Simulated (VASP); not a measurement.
Crystal: PtPb.

```xyz
4
Lattice="4.3271 0.0000 0.0000 -2.1635 3.7474 0.0000 0.0000 0.0000 5.5248" Properties=species:S:1:pos:R:3 pbc="T T T"
Pt    0.0000    0.0000    2.7624
Pt    0.0000    0.0000    0.0000
Pb    0.0000    2.4982    1.3812
Pb    2.1635    1.2491    4.1436
```

The cell comes from a database or a generator and needn't be the stable form of this composition.

- Program: VASP 6.6.1
- Task: relaxation of cell and atoms
- Functional: PBE
- Potentials or basis: VASP PAW PBE potentials, release 64 (Pt, Pb_d)
- Cutoff: 600 eV
- k mesh: 6 × 6 × 4
- Occupations: gaussian, width 0.1 eV
- Spin: no spin polarisation

At the start: pressure 3.1 GPa; volume 22.40 Å³/atom.

How do energy, volume and symmetry change on relaxing?

Over 4 steps the energy falls by 7.4 meV/atom and the volume is 23.13 Å³/atom (+3.3 %); space group P6_3/mmc (No. 194, to 0.05 Å).

The path:
| step | energy change (eV) | largest force (eV/Å) | pressure (GPa) | volume (Å³) |
| --- | --- | --- | --- | --- |
| 1 | 0.0000 | 0.0000 | 3.12 | 89.59 |
| 2 | -0.0019 | 0.0000 | -2.72 | 95.37 |
| 3 | -0.0270 | 0.0000 | -0.07 | 92.44 |
| 4 | -0.0294 | 0.0000 | -0.01 | 92.52 |

Final structure:
```
Pt Pb
1.0
     4.38888    0.00000    0.00000
    -2.19444    3.80088    0.00000
     0.00000    0.00000    5.54609
Pt Pb
2 2
Cartesian
  -2.1944 3.8009 2.7730
  2.1944 3.8009 0.0000
  0.0000 2.5339 1.3865
  2.1944 1.2670 4.1596
```

The PBE cell relaxation behind this (4 atoms in its input) took 2.6 min of wall time on one MPI rank of Intel Xeon Platinum 8375C (Ice Lake). Command: `mpirun -np 1 vasp_std > vasp.out`. The host was shared, so the time is rough.
